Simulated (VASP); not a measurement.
## NiPt: single point with RPBE

NiPt:

```
Pt Ni
1.0
     2.70994    0.00000    0.00000
     0.00000    2.70994    0.00000
     0.00000    0.00000    3.57832
Pt Ni
1 1
Cartesian
  0.0000 0.0000 0.0000
  1.3550 1.3550 1.7892
```

The cell comes from a database or a generator and needn't be the stable form of this composition.

* Program: VASP 6.6.1
* Task: single point
* Functional: RPBE
* Potentials or basis: VASP PAW PBE potentials, release 64 (Pt, Ni)
* Cutoff: 500 eV
* k mesh: 10 × 10 × 8
* Occupations: gaussian, width 0.05 eV
* Spin: collinear spin, ferromagnetic start
* Starting moments: [0.0, 1.0] μB

The pressure is 9.3 GPa, the band gap on the k mesh is none (metal or under the smearing width) and the net moment is 1.11 μB per cell. The site moments are Pt +0.37; Ni +0.75 μB. The valence electrons inside the program's atomic spheres are Pt 9.40; Ni 9.20.

Stress tensor (GPa, compression positive):
```
9.40 0.00 0.00
0.00 9.40 0.00
0.00 0.00 9.21
```

Levels at points of the mesh, in eV from the Fermi level:
Spin up:
```csv
k point,band 7,band 8,band 9,band 10,band 11,band 12,band 13,band 14,band 15,band 16
"(0.00, 0.00, 0.00)",-1.70,-1.13,-0.25,-0.15,-0.15,3.08,10.88,11.76,11.76,18.03
"(0.50, 0.00, 0.00)",-2.53,-1.84,-1.73,-1.49,0.28,2.26,11.01,11.35,13.98,14.09
"(0.50, 0.50, 0.00)",-0.20,-0.18,-0.18,0.71,1.66,1.66,7.88,9.87,11.40,13.15
"(0.00, 0.00, 0.50)",-2.11,-1.88,-1.88,-1.70,-1.27,-0.73,15.76,16.36,16.67,16.67
"(0.50, 0.00, 0.50)",-0.77,-0.52,-0.33,-0.25,-0.20,-0.12,5.07,7.06,16.77,17.16
"(0.50, 0.50, 0.50)",-1.44,-1.40,-0.75,0.71,7.15,7.15,7.31,8.53,9.13,9.17
```
Spin down:
| k point | band 7 | band 8 | band 9 | band 10 | band 11 | band 12 | band 13 | band 14 |
| --- | --- | --- | --- | --- | --- | --- | --- | --- |
| (0.00, 0.00, 0.00) | -1.13 | -0.63 | 0.27 | 0.63 | 0.63 | 3.07 | 11.07 | 11.78 |
| (0.50, 0.00, 0.00) | -1.92 | -1.19 | -1.06 | -0.70 | 0.82 | 2.51 | 11.11 | 11.57 |
| (0.50, 0.50, 0.00) | 0.38 | 0.70 | 0.70 | 1.05 | 1.64 | 1.64 | 8.14 | 10.09 |
| (0.00, 0.00, 0.50) | -1.83 | -1.21 | -0.89 | -0.89 | -0.47 | -0.44 | 15.84 | 16.37 |
| (0.50, 0.00, 0.50) | -0.38 | -0.28 | -0.13 | 0.33 | 0.39 | 0.50 | 5.47 | 7.30 |
| (0.50, 0.50, 0.50) | -1.15 | -0.90 | -0.02 | 1.06 | 7.40 | 7.40 | 7.48 | 8.75 |

It took 49 s on 1 thread of Intel(R) Xeon(R) 6975P-C (Granite Rapids) (shared host), peak memory 0.2 GiB.

Caveat: the PAW data sets were made with another functional, which shifts forces and pressure a little. Spin-orbit coupling is left out, which matters for the levels of Pt.
